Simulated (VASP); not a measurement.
# Gap of HfO2, level by level, part 2 of 6

How does the gap of HfO2 depend on the functional? The start is a cell from a database of measured crystal structures.

VASP 6.6.1, plane waves and PAW; the level of theory is named at each step.

Still holding for the runs below: Spin-orbit coupling is off here; with elements this heavy it splits and shifts levels by tenths of an eV or more.

So far, least gap on mesh and path (eV): step 2 (bands, level LDA, k 3×3×3) 3.93.

### 3. Bands with PBEsol, k 3×3×3

This step: PBEsol; plane waves and PAW (Hf_pv, O) (VASP 6.6.1).

PBEsol restores the gradient expansion of exchange and is tuned for the cells of solids.

File INCAR:

```
SYSTEM = HfO2
PREC = Accurate
ENCUT = 520
EDIFF = 1E-06
NELM = 100
ISMEAR = 0
SIGMA = 0.02
LREAL = .FALSE.
ALGO = Normal
GGA = PS
NBANDS = 72
LASPH = .TRUE.
LORBIT = 11
LWAVE = .FALSE.
LCHARG = .FALSE.
KPAR = 2
NCORE = 4
```

File POSCAR:

```
HfO2
1.0
    5.1180000000      0.0000000000      0.0000000000
    0.0000000000      5.1857000000      0.0000000000
   -0.8586630598      0.0000000000      5.2138671406
Hf O
4 8
Direct
    0.2755000000      0.0397000000      0.2080000000
    0.7245000000      0.5397000000      0.2920000000
    0.7245000000      0.9603000000      0.7920000000
    0.2755000000      0.4603000000      0.7080000000
    0.4487000000      0.7581000000      0.4801000000
    0.5513000000      0.2581000000      0.0199000000
    0.5513000000      0.2419000000      0.5199000000
    0.4487000000      0.7419000000      0.9801000000
    0.0742000000      0.3316000000      0.3467000000
    0.9258000000      0.8316000000      0.1533000000
    0.9258000000      0.6684000000      0.6533000000
    0.0742000000      0.1684000000      0.8467000000
```

File KPOINTS:

```
Automatic mesh
0
Gamma
3 3 3
0 0 0
```

File KPOINTS_OPT:

```
Line mode
12
Line-mode
Reciprocal
  0.00000000   0.00000000   0.00000000 GAMMA
  0.00000000   0.00000000   0.50000000 Y

  0.00000000   0.00000000   0.50000000 Y
 -0.43273102   0.00000000   0.57260065 H

 -0.43273102   0.00000000   0.57260065 H
 -0.50000000   0.00000000   0.50000000 C

 -0.50000000   0.00000000   0.50000000 C
 -0.50000000   0.50000000   0.50000000 E

 -0.50000000   0.50000000   0.50000000 E
 -0.56726898   0.50000000   0.42739935 M1

 -0.56726898   0.50000000   0.42739935 M1
 -0.50000000   0.50000000   0.00000000 A

 -0.50000000   0.50000000   0.00000000 A
 -0.50000000   0.00000000   0.00000000 X

 -0.50000000   0.00000000   0.00000000 X
 -0.56726898   0.00000000   0.42739935 H1

 -0.43273102   0.50000000   0.57260065 M
  0.00000000   0.50000000   0.50000000 D

  0.00000000   0.50000000   0.50000000 D
  0.00000000   0.50000000   0.00000000 Z

  0.00000000   0.00000000   0.50000000 Y
  0.00000000   0.50000000   0.50000000 D
```

The projector-augmented-wave data sets are Hf_pv and O (PBE family, release 64).

On the command line:

```console
$ mpirun -np 8 vasp_std
```

Output:

```text
[banner, memory and clock lines left out]
running    8 mpi-ranks, on    1 nodes
 distrk:  each k-point on    4 cores,    2 groups
 distr:  one band on    4 cores,    1 groups

 POSCAR found type information on POSCAR HfO
 POSCAR found :  2 types and      12 ions
 [... a notice as in an earlier step ...]

 LDA part: xc-table for (Slater+PW92), standard interpolation
 POSCAR, INCAR and KPOINTS ok, starting setup
 FFT: planning ... GRIDC
 FFT: planning ... GRID_SOFT
 FFT: planning ... GRID
 WAVECAR not read
 entering main loop
       N       E                     dE             d eps       ncg     rms          rms(c)
DAV:   1     0.515755860104E+03    0.51576E+03   -0.47954E+04  1440   0.122E+03
DAV:   2    -0.112487364962E+03   -0.62824E+03   -0.59746E+03  1680   0.343E+02
DAV:   3    -0.146698176765E+03   -0.34211E+02   -0.33953E+02  1736   0.701E+01
DAV:   4    -0.147035099291E+03   -0.33692E+00   -0.33665E+00  1696   0.737E+00
DAV:   5    -0.147039586042E+03   -0.44868E-02   -0.44864E-02  1728   0.795E-01    0.110E+02
DAV:   6    -0.127840383365E+03    0.19199E+02   -0.50116E+01  1520   0.307E+01    0.866E+01
DAV:   7    -0.127416849824E+03    0.42353E+00   -0.43919E+00  1680   0.828E+00    0.500E+01
DAV:   8    -0.127380802506E+03    0.36047E-01   -0.44267E-01  1632   0.340E+00    0.150E+01
DAV:   9    -0.127313996564E+03    0.66806E-01   -0.18601E-01  1560   0.190E+00    0.709E+00
DAV:  10    -0.127312567951E+03    0.14286E-02   -0.10547E-02  1768   0.459E-01    0.140E+00
DAV:  11    -0.127312674541E+03   -0.10659E-03   -0.12098E-03  1728   0.150E-01    0.371E-01
DAV:  12    -0.127312727353E+03   -0.52812E-04   -0.50273E-05  1712   0.414E-02    0.615E-02
DAV:  13    -0.127312729614E+03   -0.22618E-05   -0.10303E-05  1696   0.154E-02    0.362E-02
DAV:  14    -0.127312730799E+03   -0.11847E-05   -0.30301E-06  1624   0.860E-03    0.933E-03
DAV:  15    -0.127312731352E+03   -0.55287E-06   -0.45683E-07   968   0.309E-03
   1 F= -.12731273E+03 E0= -.12731273E+03  d E =-.118098E-23
 Start KPOINTS_OPT (optional k-point list driver)
k-point batch [1-10\132]
       N       E                     dE             ncg
DAV:   1    -0.211088806493E+04   -0.82395E+04     1440
DAV:   2    -0.792104488602E+04   -0.58102E+04     1664
DAV:   3    -0.826499283651E+04   -0.34395E+03     1744
DAV:   4    -0.826951007420E+04   -0.45172E+01     1720
DAV:   5    -0.826960590908E+04   -0.95835E-01     1856
DAV:   6    -0.826960881189E+04   -0.29028E-02     1784
DAV:   7    -0.826960892270E+04   -0.11080E-03     1896
DAV:   8    -0.826960892744E+04   -0.47437E-05     1448
DAV:   9    -0.826960892769E+04   -0.25552E-06     1168
[...]
k-point batch [131-132\132]
       N       E                     dE             ncg
DAV:   1     0.149766266854E+05   -0.46355E+04      288
DAV:   2     0.137990225755E+05   -0.11776E+04      320
DAV:   3     0.137303832753E+05   -0.68639E+02      352
DAV:   4     0.137294755601E+05   -0.90772E+00      344
DAV:   5     0.137294574645E+05   -0.18096E-01      376
DAV:   6     0.137294569292E+05   -0.53531E-03      360
DAV:   7     0.137294569185E+05   -0.10659E-04      368
DAV:   8     0.137294569181E+05   -0.43228E-06      312
```

Elapsed: 2.2 min, on 8 MPI ranks of Intel Xeon Platinum 8259CL at 2.50GHz (Skylake/Cascade Lake), shared host; peak memory 1.6 GiB.

OUTCAR, selected parts (step 3):

```text
 Found     10 irreducible k-points:

   NELECT =      88.0000    total number of electrons

 E-fermi :   3.0680

 k-point     1 :       0.0000    0.0000    0.0000
  band No.  band energies     occupation
    ...
     40       1.9293      2.00000
     41       2.3845      2.00000
     42       2.4061      2.00000
     43       2.7635      2.00000
     44       2.9305      2.00000
     45       7.3672      0.00000
     46       7.9474      0.00000
     47       8.1332      0.00000
     48       8.3489      0.00000
     49       8.5303      0.00000
    ...

 k-point     2 :       0.3333    0.0000    0.0000
  band No.  band energies     occupation
    ...
     40       2.0766      2.00000
     41       2.2582      2.00000
     42       2.3627      2.00000
     43       2.3935      2.00000
     44       2.8620      2.00000
     45       7.0888      0.00000
     46       7.8409      0.00000
     47       8.1017      0.00000
     48       8.1168      0.00000
     49       8.6817      0.00000
    ...

  Total       -3.9431642     -4.5340032     -3.4469335      0.0000000      0.0000000     -0.1389225
  in kB      -45.6549437    -52.4958261    -39.9094600      0.0000000      0.0000000     -1.6084797
  external PRESSURE =     -46.0200766 kB  Pullay stress =       0.0000000 kB

 POSITION                                       TOTAL-FORCE (eV/Angst)
 -----------------------------------------------------------------------------------
      1.23141      0.20587      1.08448         0.160144      0.070747     -0.010272
      3.45726      2.79872      1.52245        -0.160144      0.070747      0.010272
      3.02793      4.97983      4.12938        -0.160144     -0.070747      0.010272
      0.80208      2.38698      3.69142         0.160144     -0.070747     -0.010272
      1.88420      3.93128      2.50318        -0.038325     -0.036671     -0.078545
      2.80447      1.33843      0.10376         0.038325     -0.036671      0.078545
      2.37513      1.25442      2.71069         0.038325      0.036671      0.078545
      1.45487      3.84727      5.11011        -0.038325      0.036671     -0.078545
      0.08206      1.71958      1.80765        -0.383102      0.192740     -0.052276
      4.60661      4.31243      0.79929         0.383102      0.192740      0.052276
      4.17728      3.46612      3.40622         0.383102     -0.192740      0.052276
     -0.34727      0.87327      4.41458        -0.383102     -0.192740     -0.052276
 -----------------------------------------------------------------------------------
    total drift:                                0.000000     -0.000000      0.000000

  FREE ENERGIE OF THE ION-ELECTRON SYSTEM (eV)
  ---------------------------------------------------
  free  energy   TOTEN  =      -127.3127313521 eV

  energy  without entropy=     -127.3127313521  energy(sigma->0) =     -127.31273135

 total charge
# of ion       s       p       d       tot
------------------------------------------
    1        0.317   6.640   1.489   8.446
    2        0.317   6.640   1.489   8.446
    3        0.317   6.640   1.489   8.446
    4        0.317   6.640   1.489   8.446
    5        1.552   3.523   0.000   5.075
    6        1.552   3.523   0.000   5.075
    7        1.552   3.523   0.000   5.075
    8        1.552   3.523   0.000   5.075
    9        1.557   3.534   0.000   5.092
   10        1.557   3.534   0.000   5.092
   11        1.557   3.534   0.000   5.092
   12        1.557   3.534   0.000   5.092
--------------------------------------------------
tot         13.706  54.787   5.956  74.449

[... 9 parts as in an earlier step ...]

[... 5 further parts left out ...]
```

The PAW data sets were made with PBE, which is usual practice but a small mismatch for other functionals. At this level the cell is under a tension of 4.6 GPa, so at these settings it is away from equilibrium.

This step gave:

```yaml
electronic_steps: 15
free_energy_toten: -127.3127 eV
fermi_energy: 3.068 eV
pressure: -4.602 GPa
least_gap_on_mesh_and_path: 4.009 eV
least_direct_gap_on_mesh_and_path: 4.082 eV
```

The electronic bands at the labelled points (eV, zero at the valence-band top; v1 is the highest filled band, c1 the lowest empty one):

```tsv
point	v4	v3	v2	v1	c1	c2	c3	c4
Γ	-0.55	-0.52	-0.17	0.00	4.44	5.02	5.20	5.42
0.55 of the way	-0.75	-0.61	-0.38	-0.26	4.55	4.88	5.02	5.43
Y	-0.81	-0.81	-0.49	-0.49	4.71	4.71	5.15	5.15
0.45 of the way	-0.92	-0.78	-0.52	-0.37	4.44	4.69	5.10	5.29
H	-1.07	-0.76	-0.65	-0.35	4.25	4.45	5.37	5.50
0.45 of the way	-1.05	-0.85	-0.59	-0.42	4.28	4.40	5.42	5.50
C	-0.98	-0.98	-0.50	-0.50	4.34	4.34	5.47	5.47
0.45 of the way	-0.86	-0.86	-0.61	-0.61	4.36	4.36	5.36	5.36
E	-1.04	-1.04	-0.75	-0.75	4.50	4.50	5.21	5.21
0.45 of the way	-1.04	-1.04	-0.74	-0.74	4.51	4.51	5.21	5.21
M1	-1.03	-1.03	-0.72	-0.72	4.52	4.52	5.24	5.24
0.45 of the way	-1.05	-1.05	-0.69	-0.69	4.64	4.64	5.22	5.22
A	-0.89	-0.89	-0.59	-0.59	4.74	4.74	5.19	5.19
0.45 of the way	-0.96	-0.65	-0.64	-0.38	4.38	4.68	5.18	5.42
X	-0.69	-0.57	-0.49	-0.09	4.01	5.07	5.16	5.20
0.45 of the way	-0.84	-0.84	-0.52	-0.05	4.07	4.82	5.17	5.40
H1	-1.07	-0.76	-0.65	-0.35	4.25	4.45	5.37	5.50
jump to M	-1.03	-1.03	-0.72	-0.72	4.52	4.52	5.24	5.24
0.45 of the way	-0.95	-0.95	-0.64	-0.64	4.61	4.61	5.32	5.32
D	-0.92	-0.92	-0.63	-0.63	4.89	4.89	5.04	5.04
0.45 of the way	-0.79	-0.79	-0.54	-0.54	4.97	4.97	5.19	5.19
Z	-0.80	-0.80	-0.42	-0.42	5.01	5.01	5.51	5.51
jump to Y	-0.81	-0.81	-0.49	-0.49	4.71	4.71	5.15	5.15
0.45 of the way	-0.80	-0.80	-0.59	-0.59	4.76	4.76	5.23	5.23
D	-0.92	-0.92	-0.63	-0.63	4.89	4.89	5.04	5.04
```

Of the projections kept (Hf, O), the largest for each band there; the rest of the weight can lie on other orbitals:

```tsv
point	v4	v3	v2	v1	c1	c2	c3	c4
Γ	O 0.92	O 0.88	O 0.92	O 1.00	Hf 0.94	Hf 0.98	Hf 0.84	Hf 0.90
Y	O 0.84	O 0.84	O 0.92	O 0.92	Hf 0.84	Hf 0.84	Hf 0.94	Hf 0.94
H	O 0.85	O 0.94	O 0.86	O 0.93	Hf 0.87	Hf 0.88	Hf 0.85	Hf 0.85
C	O 0.88	O 0.88	O 0.91	O 0.91	Hf 0.88	Hf 0.88	Hf 0.83	Hf 0.83
E	O 0.83	O 0.83	O 0.86	O 0.86	Hf 0.85	Hf 0.85	Hf 0.91	Hf 0.91
M1	O 0.83	O 0.83	O 0.87	O 0.87	Hf 0.85	Hf 0.85	Hf 0.91	Hf 0.91
```

Force by atom:

```tsv
atom	x (eV/Å)	y (eV/Å)	z (eV/Å)	size
Hf1	0.160	0.071	-0.010	0.175
Hf2	-0.160	0.071	0.010	0.175
Hf3	-0.160	-0.071	0.010	0.175
Hf4	0.160	-0.071	-0.010	0.175
O5	-0.038	-0.037	-0.079	0.095
O6	0.038	-0.037	0.079	0.095
O7	0.038	0.037	0.079	0.095
O8	-0.038	0.037	-0.079	0.095
O9	-0.383	0.193	-0.052	0.432
O10	0.383	0.193	0.052	0.432
O11	0.383	-0.193	0.052	0.432
O12	-0.383	-0.193	-0.052	0.432
```

The gap is 4.01 eV, indirect, from Γ to X. Against LDA that is +0.08 eV; the cost is about the same.

### 4. Bands with PBE, k 3×3×3

This step: PBE; plane waves and PAW (Hf_pv, O) (VASP 6.6.1).

PBE, the usual starting point, adds the gradient of the density.

INCAR: that of step 3 with these lines changed.

```diff
@@ -9,3 +9,3 @@
 ALGO = Normal
-GGA = PS
+GGA = PE
 NBANDS = 72
```

POSCAR is that of step 3.

KPOINTS is that of step 3.

KPOINTS_OPT is that of step 3.

On the command line:

```console
$ mpirun -np 8 vasp_std
```

Output:

```text
[banner, memory and clock lines left out]
running    8 mpi-ranks, on    1 nodes
[...]
LDA part: xc-table for (Slater+PW92), standard interpolation
 POSCAR, INCAR and KPOINTS ok, starting setup
[...]
entering main loop
       N       E                     dE             d eps       ncg     rms          rms(c)
DAV:   1     0.523864945710E+03    0.52386E+03   -0.48077E+04  1440   0.122E+03
DAV:   2    -0.108999373925E+03   -0.63286E+03   -0.60235E+03  1688   0.344E+02
DAV:   3    -0.143464843704E+03   -0.34465E+02   -0.34214E+02  1728   0.706E+01
DAV:   4    -0.143803169327E+03   -0.33833E+00   -0.33808E+00  1696   0.741E+00
[...]
DAV:  14    -0.122027098239E+03   -0.33815E-05   -0.46175E-06  1584   0.107E-02    0.506E-03
DAV:  15    -0.122027099375E+03   -0.11363E-05   -0.78257E-07  1152   0.389E-03    0.222E-02
DAV:  16    -0.122027099047E+03    0.32815E-06   -0.19362E-07  1024   0.182E-03
   1 F= -.12202710E+03 E0= -.12202710E+03  d E =-.324647E-20
 Start KPOINTS_OPT (optional k-point list driver)
k-point batch [1-10\132]
       N       E                     dE             ncg
DAV:   1    -0.196333226370E+04   -0.80920E+04     1440
DAV:   2    -0.780062020991E+04   -0.58373E+04     1664
DAV:   3    -0.814577243393E+04   -0.34515E+03     1744
DAV:   4    -0.815031721707E+04   -0.45448E+01     1736
DAV:   5    -0.815041509039E+04   -0.97873E-01     1856
DAV:   6    -0.815041829461E+04   -0.32042E-02     1808
DAV:   7    -0.815041841027E+04   -0.11566E-03     1880
DAV:   8    -0.815041841547E+04   -0.51999E-05     1480
DAV:   9    -0.815041841576E+04   -0.29044E-06     1168
[...]
k-point batch [131-132\132]
       N       E                     dE             ncg
DAV:   1     0.150063591512E+05   -0.46058E+04      288
DAV:   2     0.138232446315E+05   -0.11831E+04      320
DAV:   3     0.137543880281E+05   -0.68857E+02      352
DAV:   4     0.137534753712E+05   -0.91266E+00      344
DAV:   5     0.137534569767E+05   -0.18395E-01      368
DAV:   6     0.137534564213E+05   -0.55543E-03      352
DAV:   7     0.137534564100E+05   -0.11248E-04      368
DAV:   8     0.137534564096E+05   -0.45993E-06      304
```

Elapsed: 2.1 min, on 8 MPI ranks; peak memory 1.5 GiB.

From OUTCAR (step 4):

```text
  Total        2.3272176      1.7066064      2.8548181      0.0000000      0.0000000      0.2270719
  in kB       26.9451093     19.7595169     33.0537994      0.0000000      0.0000000      2.6290957
  external PRESSURE =      26.5861419 kB  Pullay stress =       0.0000000 kB

 POSITION                                       TOTAL-FORCE (eV/Angst)
 -----------------------------------------------------------------------------------
      1.23141      0.20587      1.08448         0.159955      0.017989      0.030497
      3.45726      2.79872      1.52245        -0.159955      0.017989     -0.030497
      3.02793      4.97983      4.12938        -0.159955     -0.017989     -0.030497
      0.80208      2.38698      3.69142         0.159955     -0.017989      0.030497
      1.88420      3.93128      2.50318        -0.114221     -0.031919     -0.079034
      2.80447      1.33843      0.10376         0.114221     -0.031919      0.079034
      2.37513      1.25442      2.71069         0.114221      0.031919      0.079034
      1.45487      3.84727      5.11011        -0.114221      0.031919     -0.079034
      0.08206      1.71958      1.80765        -0.404050      0.180846     -0.117247
      4.60661      4.31243      0.79929         0.404050      0.180846      0.117247
      4.17728      3.46612      3.40622         0.404050     -0.180846      0.117247
     -0.34727      0.87327      4.41458        -0.404050     -0.180846     -0.117247
 -----------------------------------------------------------------------------------
    total drift:                                0.000000     -0.000000      0.000000

  FREE ENERGIE OF THE ION-ELECTRON SYSTEM (eV)
  ---------------------------------------------------
  free  energy   TOTEN  =      -122.0270990468 eV

  energy  without entropy=     -122.0270990468  energy(sigma->0) =     -122.02709905

[... 2 parts as in an earlier step ...]

[... 1 further part left out ...]
[key lines of the parts left out:]
E-fermi :   3.2076
```

At this level the cell is under a pressure of 2.7 GPa, so at these settings it is away from equilibrium.

Electronic bands along the path, in eV, zero at the valence-band top; v1 is the highest filled band, c1 the lowest empty one:

```tsv
point	v4	v3	v2	v1	c1	c2	c3	c4
Γ	-0.54	-0.52	-0.17	0.00	4.54	5.10	5.28	5.50
0.55 of the way	-0.74	-0.60	-0.38	-0.26	4.65	4.96	5.11	5.51
Y	-0.81	-0.81	-0.49	-0.49	4.79	4.79	5.23	5.23
0.45 of the way	-0.91	-0.77	-0.51	-0.37	4.53	4.78	5.18	5.36
H	-1.06	-0.75	-0.64	-0.35	4.34	4.54	5.45	5.58
0.45 of the way	-1.04	-0.84	-0.59	-0.41	4.38	4.49	5.50	5.58
C	-0.96	-0.96	-0.50	-0.50	4.43	4.43	5.55	5.55
0.45 of the way	-0.85	-0.85	-0.61	-0.61	4.45	4.45	5.45	5.45
E	-1.03	-1.03	-0.74	-0.74	4.60	4.60	5.30	5.30
0.45 of the way	-1.03	-1.03	-0.73	-0.73	4.61	4.61	5.31	5.31
M1	-1.02	-1.02	-0.71	-0.71	4.62	4.62	5.33	5.33
0.45 of the way	-1.04	-1.04	-0.68	-0.68	4.74	4.74	5.31	5.31
A	-0.89	-0.89	-0.58	-0.58	4.83	4.83	5.28	5.28
0.45 of the way	-0.94	-0.65	-0.63	-0.38	4.48	4.77	5.26	5.50
X	-0.69	-0.56	-0.49	-0.09	4.11	5.15	5.24	5.28
0.45 of the way	-0.84	-0.84	-0.52	-0.05	4.17	4.91	5.25	5.48
H1	-1.06	-0.75	-0.64	-0.35	4.34	4.54	5.45	5.58
jump to M	-1.02	-1.02	-0.71	-0.71	4.62	4.62	5.33	5.33
0.45 of the way	-0.94	-0.94	-0.63	-0.63	4.71	4.71	5.40	5.40
D	-0.91	-0.91	-0.62	-0.62	4.98	4.98	5.13	5.13
0.45 of the way	-0.79	-0.79	-0.53	-0.53	5.05	5.05	5.28	5.28
Z	-0.79	-0.79	-0.42	-0.42	5.10	5.10	5.58	5.58
jump to Y	-0.81	-0.81	-0.49	-0.49	4.79	4.79	5.23	5.23
0.45 of the way	-0.79	-0.79	-0.58	-0.58	4.85	4.85	5.31	5.31
D	-0.91	-0.91	-0.62	-0.62	4.98	4.98	5.13	5.13
```

Of the projections kept (Hf, O), the largest for each band there; the rest of the weight can lie on other orbitals:

```tsv
point	v4	v3	v2	v1	c1	c2	c3	c4
Γ	O 0.92	O 0.88	O 0.92	O 1.00	Hf 0.95	Hf 0.98	Hf 0.85	Hf 0.90
Y	O 0.84	O 0.84	O 0.93	O 0.93	Hf 0.85	Hf 0.85	Hf 0.95	Hf 0.95
H	O 0.85	O 0.94	O 0.86	O 0.93	Hf 0.88	Hf 0.89	Hf 0.85	Hf 0.85
C	O 0.88	O 0.88	O 0.91	O 0.91	Hf 0.88	Hf 0.88	Hf 0.83	Hf 0.83
E	O 0.84	O 0.84	O 0.86	O 0.86	Hf 0.86	Hf 0.86	Hf 0.92	Hf 0.92
M1	O 0.83	O 0.83	O 0.87	O 0.87	Hf 0.85	Hf 0.85	Hf 0.92	Hf 0.92
```

The gap is 4.11 eV, indirect, from Γ to X. Against LDA that is +0.18 eV; the cost is about the same.

(Continued in part 3 of 6.)

[Lines on the potential files, build, host, timing and source positions are cut from VASP's logs without a mark.]

[Logs are printed without paths, hosts, clocks, repeated set-up lines and the standing remarks that a program may print on its own settings, such as how far it seeks lower states.]

[Hosts, paths, dates, database ids (printed as entryN), source tags and the programs' standing remarks are cut or masked in the printed files.]

[A measured line is paired with the nearest computed mode of its activity, which favours agreement.]

[In band tables of VASP the shares of atoms and orbitals are scaled to a sum of 1 inside the atoms' spheres.]
